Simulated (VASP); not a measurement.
# SrPt2 (Fd-3m) in VASP: notebook

Runs on SrPt2. Level: PBEsol. Tasks: single point.

Everything below comes from runs of VASP 6.6.1. Logs are shortened: lines on timing, memory, paths and dates and some standing lists are left out, and cuts for length are marked.

### Step 1. The cell of the first run

Symmetry: Fd-3m, No. 227, cubic system. The conventional cell has a = 7.831 Å, b = 7.831 Å, c = 7.831 Å, α = 90.00°, β = 90.00°, γ = 90.00°. Sr (site symmetry -43m) has 12 Pt at 3.25 Å and 4 Sr at 3.39 Å within 4.3 Å. Pt (site symmetry -3m) has 6 Pt at 2.77 Å and 6 Sr at 3.25 Å within 3.6 Å.

### Step 2. Single point, PBEsol

The input, INCAR:

```
SYSTEM = SrPt2
PREC = Accurate
ENCUT = 520
EDIFF = 1E-6
ISMEAR = 1
SIGMA = 0.1
LREAL = .False.
LASPH = .True.
NELM = 80
ALGO = Normal
ISIF = 2
LWAVE = .False.
LCHARG = .False.
GGA = PS
NBANDS = 39
```

The input, KPOINTS:

```
Automatic mesh
0
Gamma
  6 6 6
  0 0 0
```

The input, POSCAR:

```
SrPt2
1.0
    0.0000000000      3.9152741800      3.9152741800
    3.9152741800      0.0000000000      3.9152741800
    3.9152741800      3.9152741800      0.0000000000
Sr Pt
2 4
Direct
    0.7500000000      0.7500000000      0.7500000000
    0.5000000000      0.5000000000      0.5000000000
    0.1250000000      0.6250000000      0.1250000000
    0.1250000000      0.1250000000      0.6250000000
    0.6250000000      0.1250000000      0.1250000000
    0.1250000000      0.1250000000      0.1250000000
```

Potentials or basis: VASP PAW PBE potentials, release 64 (Sr_sv, Pt).

Started as:

```sh
cat potpaw_PBE.64/Sr_sv/POTCAR potpaw_PBE.64/Pt/POTCAR > POTCAR
mpirun -np 1 vasp_std > vasp.out
```

OUTCAR:

```text
SYSTEM = SrPt2
   PREC = Accurate
   ENCUT = 520
   EDIFF = 1E-6
   ISMEAR = 1
   LREAL = .False.
   LASPH = .True.
   NELM = 80
   ISIF = 2
   GGA = PS

 ion  position               nearest neighbor table
   1  0.750  0.750  0.750-   3 3.25   5 3.25   4 3.25   3 3.25   5 3.25   6 3.25   4 3.25   5 3.25
                             6 3.25   3 3.25   4 3.25   6 3.25   2 3.39   2 3.39   2 3.39   2 3.39
   2  0.500  0.500  0.500-   3 3.25   5 3.25   4 3.25   4 3.25   5 3.25   6 3.25   3 3.25   5 3.25
                             6 3.25   3 3.25   4 3.25   6 3.25   1 3.39   1 3.39   1 3.39   1 3.39
   3  0.125  0.625  0.125-   6 2.77   4 2.77   4 2.77   5 2.77   6 2.77   5 2.77   1 3.25   2 3.25
                             2 3.25   1 3.25   2 3.25   1 3.25
   4  0.125  0.125  0.625-   6 2.77   3 2.77   5 2.77   6 2.77   3 2.77   5 2.77   1 3.25   2 3.25
                             2 3.25   1 3.25   2 3.25   1 3.25
   5  0.625  0.125  0.125-   6 2.77   4 2.77   3 2.77   3 2.77   4 2.77   6 2.77   1 3.25   2 3.25
                             1 3.25   2 3.25   1 3.25   2 3.25
   6  0.125  0.125  0.125-   3 2.77   4 2.77   5 2.77   4 2.77   3 2.77   5 2.77   2 3.25   1 3.25
                             2 3.25   1 3.25   2 3.25   1 3.25

  LATTYP: Found a face centered cubic cell.
 ALAT       =     7.8305483600

  Lattice vectors:

 A1 = (   0.0000000000,   3.9152741800,   3.9152741800)
 A2 = (   3.9152741800,   0.0000000000,   3.9152741800)
 A3 = (   3.9152741800,   3.9152741800,   0.0000000000)

Analysis of symmetry for initial positions (statically):
=====================================================================
 Subroutine PRICEL returns:
 Original cell was already a primitive cell.

 Routine SETGRP: Setting up the symmetry group for a
 face centered cubic supercell.

 Subroutine GETGRP returns: Found 48 space group operations
 (whereof 24 operations were pure point group operations)
 out of a pool of 48 trial point group operations.

The static configuration has the point symmetry T_d .
 The point group associated with its full space group is O_h .

Analysis of symmetry for dynamics (positions and initial velocities):
=====================================================================
 Subroutine PRICEL returns:
 Original cell was already a primitive cell.

 Routine SETGRP: Setting up the symmetry group for a
 face centered cubic supercell.

 Subroutine GETGRP returns: Found 48 space group operations
 (whereof 24 operations were pure point group operations)
 out of a pool of 48 trial point group operations.

The dynamic configuration has the point symmetry T_d .
 The point group associated with its full space group is O_h .

[... 102 lines left out ...]
   NFREE  =      0    steps in history (QN), initial steepest desc. (CG)
   ISIF   =      2    stress and relaxation
   ISYM   =      2    0-nonsym 1-usesym 2-fastsym
   POTIM  = 0.5000    time-step for ionic-motion
   TEBEG  =    0.0;   TEEND  =   0.0 temperature during run
   PSTRESS=    0.0 pullay stress
   NELECT =      60.0000    total number of electrons
   NUPDOWN=      -1.0000    fix difference up-down
   EMIN   =  10.00;   EMAX   =-10.00  energy-range for DOS
   EFERMI =   0.00;   METHOD = LEGACY
   ISMEAR =     1;   SIGMA  =   0.10  broadening in eV -4-tet -1-fermi 0-gaus
   EFERMI_NEDOS =   21; number of points for ismear=-14 and -15
   IALGO  =     38    algorithm
   IMIX   =      4    mixing-type and parameters
     AMIX     =   0.40;   BMIX     =  1.00
     AMIX_MAG =   1.60;   BMIX_MAG =  1.00
  volume/ion in A,a.u.               =      20.01       135.01
  Fermi-wavevector in a.u.,A,eV,Ry     =   1.299231  2.455191 22.966653  1.688001
  Thomas-Fermi vector in A             =   2.430508
   LORBIT       =      0    0 simple, 1 ext, 2 COOP (PROOUT), +10 PAW based schemes
   GGA     = PS    functional components
   LHFCALC =     F    Hartree Fock is set to
   AEXX    =    0.0000 exact exchange contribution
   IVDW    =     0    specifies the selected vdW correction
   LEPSILON=     F    determine dielectric tensor
   LRPA    =     F    only Hartree local field effects (RPA)
 non-spin polarized calculation
 Methfessel and Paxton  Order N= 1 SIGMA  =   0.10
  energy-cutoff  :      520.00
  volume of cell :      120.04
 maximum number of plane-waves:      3250
 NGX is ok and might be reduce to    42
   NGX = 21   NGY = 21   NGZ = 21

 number of electron      59.9999995 magnetization

 Free energy of the ion-electron system (eV)
  ---------------------------------------------------
  ext. energy  EPLUGINS =         0.00000000
  ---------------------------------------------------
  free energy    TOTEN  =       -36.47514275 eV

  energy without entropy =      -36.47155892  energy(sigma->0) =      -36.47394814

 E-fermi :   7.0637     XC(G=0): -11.6647

 val. band max:        7.0621809185   @ k =  -0.1667   0.1667   0.0000
 cond. band min:       7.0934151159   @ k =   0.5000   0.3333   0.1667
 fundamental gap:      0.0312341975
 Fermi energy:         7.0637060326

 k-point     1 :       0.0000    0.0000    0.0000
  band No.  band energies     occupation
      1     -27.8566      2.00000
      2     -27.6827      2.00000
      3     -10.1837      2.00000
      4     -10.1837      2.00000
      5     -10.1837      2.00000
      6      -9.7215      2.00000
[... 661 lines left out ...]
     38      11.4363      0.00000
     39      12.8392      0.00000

------------------------ aborting loop because EDIFF is reached ----------------------------------------

  FORCE on cell =-STRESS in cart. coord.  units (eV):
  Direction    XX          YY          ZZ          XY          YZ          ZX
  --------------------------------------------------------------------------------------
  -------------------------------------------------------------------------------------
  Total       -2.6500702     -2.6500702     -2.6500702      0.0000000     -0.0000000      0.0000000
  in kB      -35.3713325    -35.3713325    -35.3713325      0.0000000     -0.0000000      0.0000000
  external PRESSURE =     -35.3713325 kB  Pullay stress =       0.0000000 kB

 VOLUME and BASIS-vectors are now :
 -----------------------------------------------------------------------------
  energy-cutoff  :      520.00
  volume of cell :      120.04
      direct lattice vectors                 reciprocal lattice vectors
     0.000000000  3.915274180  3.915274180    -0.127704977  0.127704977  0.127704977
     3.915274180  0.000000000  3.915274180     0.127704977 -0.127704977  0.127704977
     3.915274180  3.915274180  0.000000000     0.127704977  0.127704977 -0.127704977

 POSITION                                       TOTAL-FORCE (eV/Angst)
 -----------------------------------------------------------------------------------
      5.87291      5.87291      5.87291        -0.000000     -0.000000     -0.000000
      3.91527      3.91527      3.91527         0.000000      0.000000      0.000000
      2.93646      0.97882      2.93646         0.000000     -0.000000      0.000000
      2.93646      2.93646      0.97882         0.000000     -0.000000      0.000000
      0.97882      2.93646      2.93646         0.000000     -0.000000      0.000000
      0.97882      0.97882      0.97882         0.000000     -0.000000      0.000000
 -----------------------------------------------------------------------------------
    total drift:                               -0.000000     -0.000000      0.000000

  FREE ENERGIE OF THE ION-ELECTRON SYSTEM (eV)
  ---------------------------------------------------
  free  energy   TOTEN  =       -36.4751427485 eV

  energy  without entropy=      -36.4715589221  energy(sigma->0) =      -36.47394814
```

OSZICAR:

```text
N       E                     dE             d eps       ncg     rms          rms(c)
DAV:   1     0.364716177262E+03    0.36472E+03   -0.29980E+04  1248   0.147E+03
DAV:   2    -0.167144489080E+02   -0.38143E+03   -0.36337E+03  1360   0.327E+02
DAV:   3    -0.386058283571E+02   -0.21891E+02   -0.21423E+02  1884   0.633E+01
DAV:   4    -0.394496748012E+02   -0.84385E+00   -0.84157E+00  1745   0.106E+01
DAV:   5    -0.394683506731E+02   -0.18676E-01   -0.18675E-01  1690   0.137E+00    0.468E+01
DAV:   6    -0.370647805931E+02    0.24036E+01   -0.15832E+01  1449   0.192E+01    0.128E+01
DAV:   7    -0.365655472999E+02    0.49923E+00   -0.24218E+00  1453   0.750E+00    0.111E+01
DAV:   8    -0.364834179299E+02    0.82129E-01   -0.19075E-01  1687   0.219E+00    0.307E+00
DAV:   9    -0.364751145621E+02    0.83034E-02   -0.29511E-02  1707   0.855E-01    0.657E-01
DAV:  10    -0.364750881390E+02    0.26423E-04   -0.19883E-03  1441   0.214E-01    0.107E-01
DAV:  11    -0.364751435720E+02   -0.55433E-04   -0.12195E-04  1602   0.517E-02    0.829E-02
DAV:  12    -0.364751430000E+02    0.57201E-06   -0.15160E-05  1871   0.151E-02    0.167E-02
DAV:  13    -0.364751427485E+02    0.25149E-06   -0.98716E-07   932   0.499E-03
   1 F= -.36475143E+02 E0= -.36473948E+02  d E =-.358383E-02
```

It took 74 s on 1 thread of Intel Xeon Platinum 8259CL at 2.50GHz (Skylake/Cascade Lake), shared host; peak memory 0.28 GiB.

What came out:

| Item | Value |
| --- | --- |
| Free energy | -36.4751 eV |
| Pressure | -3.5 GPa |
| Band gap on the k mesh | zero (bands 30 and 31 overlap by 0.75 eV) |

Levels at points of the mesh, in eV from the Fermi level:
```csv
k point,band 28,band 29,band 30,band 31,band 32,band 33
"(0.00, 0.00, 0.00)",0.26,0.58,0.58,0.58,0.68,0.68
"(0.50, 0.00, 0.00)",-1.25,-1.25,0.58,1.05,1.79,1.79
"(0.50, 0.50, 0.00)",-1.47,-1.38,-1.38,0.86,0.86,2.36
```

Caveat: the cell stands under tension; the PAW data sets were made with another functional, which shifts forces and pressure a little; spin-orbit coupling is left out, which moves the levels of the heavy elements.

(Continued in part 2 of 2.)

The gap in the log of VASP goes by the Fermi energy; the results here count the filled bands.